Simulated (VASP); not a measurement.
# ScPt3 (Pm-3m) in VASP: a series of runs

ScPt3 is run at these levels: r2SCAN; tasks: single point.

All numbers are computed with VASP 6.6.1; they aren't measurements. Logs are shortened: lines on timing, memory, paths and dates and some standing lists are left out, and cuts for length are marked.

**1. The cell of the first run**

Symmetry: Pm-3m, No. 221, cubic system. Conventional cell: a = 3.958 Å, b = 3.958 Å, c = 3.958 Å, α = 90.00°, β = 90.00°, γ = 90.00°. Within 3.7 Å of Sc (site symmetry m-3m) lie 12 Pt at 2.80 Å. Within 3.7 Å of Pt (site symmetry 4/mmm) lie 4 Sc at 2.80 Å and 8 Pt at 2.80 Å.

**2. Single point, r2SCAN**

File POSCAR:

```
ScPt3
1.0
    3.9580000000      0.0000000000      0.0000000000
    0.0000000000      3.9580000000      0.0000000000
    0.0000000000      0.0000000000      3.9580000000
Sc Pt
1 3
Direct
    0.0000000000      0.0000000000      0.0000000000
    0.0000000000      0.5000000000      0.5000000000
    0.5000000000      0.0000000000      0.5000000000
    0.5000000000      0.5000000000      0.0000000000
```

File INCAR.step1:

```
SYSTEM = ScPt3
ALGO = Normal
EDIFF = 1E-5
ENCUT = 550
GGA = PE
GGA_COMPAT = .FALSE.
ISMEAR = -1
LASPH = .TRUE.
LCHARG = .FALSE.
LREAL = .FALSE.
LWAVE = .TRUE.
NBANDS = 28
NELM = 120
PREC = Accurate
SIGMA = 0.1
```

File INCAR.step2:

```
SYSTEM = ScPt3
ALGO = Normal
EDIFF = 1E-6
ENCUT = 550
GGA_COMPAT = .FALSE.
ISIF = 2
ISMEAR = -1
ISTART = 1
LASPH = .TRUE.
LCHARG = .FALSE.
LMIXTAU = .TRUE.
LREAL = .FALSE.
LWAVE = .FALSE.
METAGGA = R2SCAN
NBANDS = 28
NELM = 120
PREC = Accurate
SIGMA = 0.1
```

File KPOINTS:

```
k-points
0
G
  4 4 4
  0 0 0
```

Potentials or basis: VASP PAW PBE potentials, release 64 (Sc_sv, Pt).

Started as:

```bash
cat potpaw_PBE.64/Sc_sv/POTCAR potpaw_PBE.64/Pt/POTCAR > POTCAR
cp INCAR.step1 INCAR
mpirun -np 1 vasp_std > vasp.out
cp INCAR.step2 INCAR
mpirun -np 1 vasp_std > vasp.out
```

OUTCAR:

```text
SYSTEM = ScPt3
   EDIFF = 1E-6
   ENCUT = 550
   ISIF = 2
   ISMEAR = -1
   ISTART = 1
   LASPH = .TRUE.
   LREAL = .FALSE.
   METAGGA = R2SCAN
   NELM = 120
   PREC = Accurate

 ion  position               nearest neighbor table
   1  0.000  0.000  0.000-   2 2.80   3 2.80   4 2.80   2 2.80   3 2.80   2 2.80   4 2.80   2 2.80
                             3 2.80   4 2.80   3 2.80   4 2.80
   2  0.000  0.500  0.500-   1 2.80   3 2.80   4 2.80   1 2.80   4 2.80   1 2.80   3 2.80   1 2.80
                             3 2.80   4 2.80   4 2.80   3 2.80
   3  0.500  0.000  0.500-   1 2.80   2 2.80   4 2.80   1 2.80   4 2.80   2 2.80   4 2.80   4 2.80
                             1 2.80   2 2.80   1 2.80   2 2.80
   4  0.500  0.500  0.000-   1 2.80   2 2.80   3 2.80   2 2.80   3 2.80   1 2.80   3 2.80   3 2.80
                             1 2.80   2 2.80   2 2.80   1 2.80

  LATTYP: Found a simple cubic cell.
 ALAT       =     3.9580000000

  Lattice vectors:

 A1 = (   3.9580000000,   0.0000000000,   0.0000000000)
 A2 = (   0.0000000000,   3.9580000000,   0.0000000000)
 A3 = (   0.0000000000,   0.0000000000,   3.9580000000)

Analysis of symmetry for initial positions (statically):
=====================================================================
 Subroutine PRICEL returns:
 Original cell was already a primitive cell.

 Routine SETGRP: Setting up the symmetry group for a
 simple cubic supercell.

 Subroutine GETGRP returns: Found 48 space group operations
 (whereof 48 operations were pure point group operations)
 out of a pool of 48 trial point group operations.

The static configuration has the point symmetry O_h .

Analysis of symmetry for dynamics (positions and initial velocities):
=====================================================================
 Subroutine PRICEL returns:
 Original cell was already a primitive cell.

 Routine SETGRP: Setting up the symmetry group for a
 simple cubic supercell.

 Subroutine GETGRP returns: Found 48 space group operations
 (whereof 48 operations were pure point group operations)
 out of a pool of 48 trial point group operations.

The dynamic configuration has the point symmetry O_h .

 Subroutine INISYM returns: Found 48 space group operations
 (whereof 48 operations are pure point group operations),
 and found     1 'primitive' translations

----------------------------------------------------------------------------------------

                                     Primitive cell

  volume of cell :      62.0051

  direct lattice vectors                    reciprocal lattice vectors
     3.958000000  0.000000000  0.000000000     0.252652855  0.000000000  0.000000000
     0.000000000  3.958000000  0.000000000     0.000000000  0.252652855  0.000000000
     0.000000000  0.000000000  3.958000000     0.000000000  0.000000000  0.252652855

  length of vectors
     3.958000000  3.958000000  3.958000000     0.252652855  0.252652855  0.252652855

  position of ions in fractional coordinates (direct lattice)
     0.000000000  0.000000000  0.000000000
     0.000000000  0.500000000  0.500000000
     0.500000000  0.000000000  0.500000000
     0.500000000  0.500000000  0.000000000

  ion indices of the primitive-cell ions
   primitive index   ion index
                 1           1
                 2           2
                 3           3
                 4           4

----------------------------------------------------------------------------------------

 KPOINTS: k-points

Automatic generation of k-mesh.
 Grid dimensions read from file:
 generate k-points for:    4    4    4

 Generating k-lattice:

  Cartesian coordinates                     Fractional coordinates (reciprocal lattice)
     0.063163214  0.000000000  0.000000000     0.250000000  0.000000000  0.000000000
     0.000000000  0.063163214  0.000000000     0.000000000  0.250000000  0.000000000
     0.000000000  0.000000000  0.063163214     0.000000000  0.000000000  0.250000000

  Length of vectors
     0.063163214  0.063163214  0.063163214

  Shift w.r.t. Gamma in fractional coordinates (k-lattice)
     0.000000000  0.000000000  0.000000000

 Subroutine IBZKPT returns following result:
 ===========================================

 Found     10 irreducible k-points:

 Following reciprocal coordinates:
            Coordinates               Weight
  0.000000  0.000000  0.000000      1.000000
  0.250000  0.000000  0.000000      6.000000
  0.500000  0.000000  0.000000      3.000000
  0.250000  0.250000  0.000000     12.000000
  0.500000  0.250000  0.000000     12.000000
  0.500000  0.500000  0.000000      3.000000
  0.250000  0.250000  0.250000      8.000000
  0.500000  0.250000  0.250000     12.000000
  0.500000  0.500000  0.250000      6.000000
  0.500000  0.500000  0.500000      1.000000
   k-points           NKPTS =     10   k-points in BZ     NKDIM =     10   number of bands    NBANDS=     28
   number of dos      NEDOS =    301   number of ions     NIONS =      4
   total plane-waves  NPLWV =  27000
   dimension x,y,z NGX =    30 NGY =   30 NGZ =   30
   dimension x,y,z NGXF=    60 NGYF=   60 NGZF=   60
   ions per type =               1   3
   NGX,Y,Z   is equivalent  to a cutoff of  12.60, 12.60, 12.60 a.u.
   NGXF,Y,Z  is equivalent  to a cutoff of  25.20, 25.20, 25.20 a.u.
 SYSTEM =  ScPt3
   PREC   = accura    normal or accurate (medium, high low for compatibility)
   ISTART =      1    job   : 0-new  1-cont  2-samecut
   ICHARG =      0    charge: 1-file 2-atom 10-const
   ISPIN  =      1    spin polarized calculation?
   LNONCOLLINEAR =      F non collinear calculations
   LSORBIT =      F    spin-orbit coupling
   LASPH  =      T    aspherical Exc in radial PAW
   ENCUT  =  550.0 eV  40.42 Ry    6.36 a.u.   7.57  7.57  7.57*2*pi/ulx,y,z
   NELM   =    120;   NELMIN=  2; NELMDL=  0     # of ELM steps
   EDIFF  = 0.1E-05   stopping-criterion for ELM
   LREAL  =      F    real-space projection
   EDIFFG = 0.1E-04   stopping-criterion for IOM
   NSW    =      0    number of steps for IOM
   IBRION =     -1    ionic relax: 0-MD 1-quasi-New 2-CG
   NFREE  =      0    steps in history (QN), initial steepest desc. (CG)
   ISIF   =      2    stress and relaxation
   ISYM   =      2    0-nonsym 1-usesym 2-fastsym
   POTIM  = 0.5000    time-step for ionic-motion
   TEBEG  =    0.0;   TEEND  =   0.0 temperature during run
   PSTRESS=    0.0 pullay stress
   NELECT =      41.0000    total number of electrons
   NUPDOWN=      -1.0000    fix difference up-down
   EMIN   =  10.00;   EMAX   =-10.00  energy-range for DOS
   EFERMI =   0.00;   METHOD = LEGACY
   ISMEAR =    -1;   SIGMA  =   0.10  broadening in eV -4-tet -1-fermi 0-gaus
   EFERMI_NEDOS =   21; number of points for ismear=-14 and -15
   IALGO  =     38    algorithm
   IMIX   =      4    mixing-type and parameters
     AMIX     =   0.40;   BMIX     =  1.00
     AMIX_MAG =   1.60;   BMIX_MAG =  1.00
  volume/ion in A,a.u.               =      15.50       104.61
  Fermi-wavevector in a.u.,A,eV,Ry     =   1.426243  2.695209 27.676568  2.034170
  Thomas-Fermi vector in A             =   2.546541
   LORBIT       =      0    0 simple, 1 ext, 2 COOP (PROOUT), +10 PAW based schemes
   METAGGA = R2SCAN    functional components
   LHFCALC =     F    Hartree Fock is set to
   AEXX    =    0.0000 exact exchange contribution
   IVDW    =     0    specifies the selected vdW correction
   LEPSILON=     F    determine dielectric tensor
   LRPA    =     F    only Hartree local field effects (RPA)
 non-spin polarized calculation
  energy-cutoff  :      550.00
  volume of cell :       62.01
 maximum number of plane-waves:      1856
   NGX = 15   NGY = 15   NGZ = 15

 number of electron      41.0000011 magnetization

 Free energy of the ion-electron system (eV)
  ---------------------------------------------------
  ext. energy  EPLUGINS =         0.00000000
  ---------------------------------------------------
  free energy    TOTEN  =      -170.37745420 eV

  energy without entropy =     -170.30125017  energy(sigma->0) =     -170.33935218

 E-fermi :   9.6025     XC(G=0): -14.0535

 val. band max:        9.5666470998   @ k =   0.0000   0.0000   0.0000
 cond. band min:       9.6455364878   @ k =   0.2500   0.2500   0.2500
 fundamental gap:      0.0788893879
 Fermi energy:         9.6025122300

 k-point     1 :       0.0000    0.0000    0.0000
  band No.  band energies     occupation
      1     -41.5555      2.00000
      2     -19.2455      2.00000
      3     -19.2455      2.00000
      4     -19.2455      2.00000
      5       0.1479      2.00000
      6       3.0342      2.00000
[... 20 lines left out ...]
     27      14.2479      0.00000
     28      14.2479      0.00000

 k-point     2 :       0.2500    0.0000    0.0000
  band No.  band energies     occupation
      1     -41.5536      2.00000
      2     -19.2751      2.00000
      3     -19.2499      2.00000
      4     -19.2499      2.00000
      5       0.9605      2.00000
      6       3.4887      2.00000
[... 20 lines left out ...]
     27      15.8347      0.00000
     28      15.8347      0.00000

 k-point     3 :       0.5000    0.0000    0.0000
  band No.  band energies     occupation
      1     -41.5518      2.00000
      2     -19.3044      2.00000
      3     -19.2542      2.00000
      4     -19.2542      2.00000
      5       2.3719      2.00000
      6       3.6431      2.00000
[... 20 lines left out ...]
     27      16.8898      0.00000
     28      18.7340      0.00000

 k-point     4 :       0.2500    0.2500    0.0000
  band No.  band energies     occupation
      1     -41.5523      2.00000
      2     -19.2792      2.00000
      3     -19.2672      2.00000
      4     -19.2540      2.00000
      5       1.6760      2.00000
      6       3.9213      2.00000
[... 20 lines left out ...]
     27      14.9818      0.00000
     28      16.8514      0.00000

 k-point     5 :       0.5000    0.2500    0.0000
  band No.  band energies     occupation
      1     -41.5510      2.00000
      2     -19.2964      2.00000
      3     -19.2714      2.00000
      4     -19.2581      2.00000
      5       3.0104      2.00000
      6       3.9062      2.00000
[... 20 lines left out ...]
     27      15.4559      0.00000
     28      16.0468      0.00000

 k-point     6 :       0.5000    0.5000    0.0000
  band No.  band energies     occupation
      1     -41.5502      2.00000
      2     -19.2884      2.00000
      3     -19.2884      2.00000
      4     -19.2619      2.00000
      5       3.9649      2.00000
      6       3.9649      2.00000
[... 20 lines left out ...]
     27      15.0649      0.00000
     28      15.1104      0.00000

 k-point     7 :       0.2500    0.2500    0.2500
  band No.  band energies     occupation
      1     -41.5515      2.00000
      2     -19.2829      2.00000
      3     -19.2652      2.00000
      4     -19.2652      2.00000
      5       2.1202      2.00000
      6       4.0129      2.00000
[... 20 lines left out ...]
     27      14.7248      0.00000
     28      15.1850      0.00000

 k-point     8 :       0.5000    0.2500    0.2500
  band No.  band energies     occupation
      1     -41.5507      2.00000
      2     -19.2883      2.00000
      3     -19.2749      2.00000
      4     -19.2633      2.00000
      5       2.9476      2.00000
      6       3.5376      2.00000
[... 20 lines left out ...]
     27      15.4000      0.00000
     28      15.8224      0.00000

 k-point     9 :       0.5000    0.5000    0.2500
  band No.  band energies     occupation
      1     -41.5503      2.00000
      2     -19.2801      2.00000
      3     -19.2801      2.00000
      4     -19.2669      2.00000
      5       3.2604      2.00000
      6       3.2604      2.00000
[... 20 lines left out ...]
     27      14.3036      0.00000
     28      14.6320      0.00000

 k-point    10 :       0.5000    0.5000    0.5000
  band No.  band energies     occupation
      1     -41.5505      2.00000
      2     -19.2718      2.00000
      3     -19.2718      2.00000
      4     -19.2718      2.00000
      5       2.8127      2.00000
      6       2.8127      2.00000
[... 20 lines left out ...]
     27      13.7726      0.00000
     28      13.7726      0.00000

------------------------ aborting loop because EDIFF is reached ----------------------------------------

  FORCE on cell =-STRESS in cart. coord.  units (eV):
  Direction    XX          YY          ZZ          XY          YZ          ZX
  --------------------------------------------------------------------------------------
  -------------------------------------------------------------------------------------
  Total        1.6816960      1.6816960      1.6816960     -0.0000000      0.0000000     -0.0000000
  in kB       43.4540937     43.4540937     43.4540937     -0.0000000      0.0000000     -0.0000000
  external PRESSURE =      43.4540937 kB  Pullay stress =       0.0000000 kB

 VOLUME and BASIS-vectors are now :
 -----------------------------------------------------------------------------
  energy-cutoff  :      550.00
  volume of cell :       62.01
      direct lattice vectors                 reciprocal lattice vectors
     3.958000000  0.000000000  0.000000000     0.252652855  0.000000000  0.000000000
     0.000000000  3.958000000  0.000000000     0.000000000  0.252652855  0.000000000
     0.000000000  0.000000000  3.958000000     0.000000000  0.000000000  0.252652855

 POSITION                                       TOTAL-FORCE (eV/Angst)
 -----------------------------------------------------------------------------------
      0.00000      0.00000      0.00000         0.000000      0.000000      0.000000
      0.00000      1.97900      1.97900         0.000000      0.000000      0.000000
      1.97900      0.00000      1.97900         0.000000      0.000000      0.000000
      1.97900      1.97900      0.00000         0.000000      0.000000      0.000000
 -----------------------------------------------------------------------------------
    total drift:                                0.000000      0.000000     -0.000000

  FREE ENERGIE OF THE ION-ELECTRON SYSTEM (eV)
  ---------------------------------------------------
  free  energy   TOTEN  =      -170.3774542017 eV

  energy  without entropy=     -170.3012501652  energy(sigma->0) =     -170.33935218
```

It took 93 s on 1 thread of Intel Xeon (Emerald Rapids), shared host; peak memory 0.18 GiB.

Results:

| Property | Result |
| --- | --- |
| Free energy | -170.3775 eV |
| Pressure | 4.3 GPa |
| Band gap on the k mesh | zero (an odd number of electrons rules out a gap without spin polarisation) |

Caveat: the k points lie up to 0.40 Å⁻¹ apart, too coarse for converged energies and pressures of a metal; the PAW data sets were made with another functional, which shifts forces and pressure a little; spin-orbit coupling is left out, which moves the levels of the heavy elements.

(Part 1 of 2 ends here.)

The gap in the log of VASP goes by the Fermi energy; the results here count the filled bands.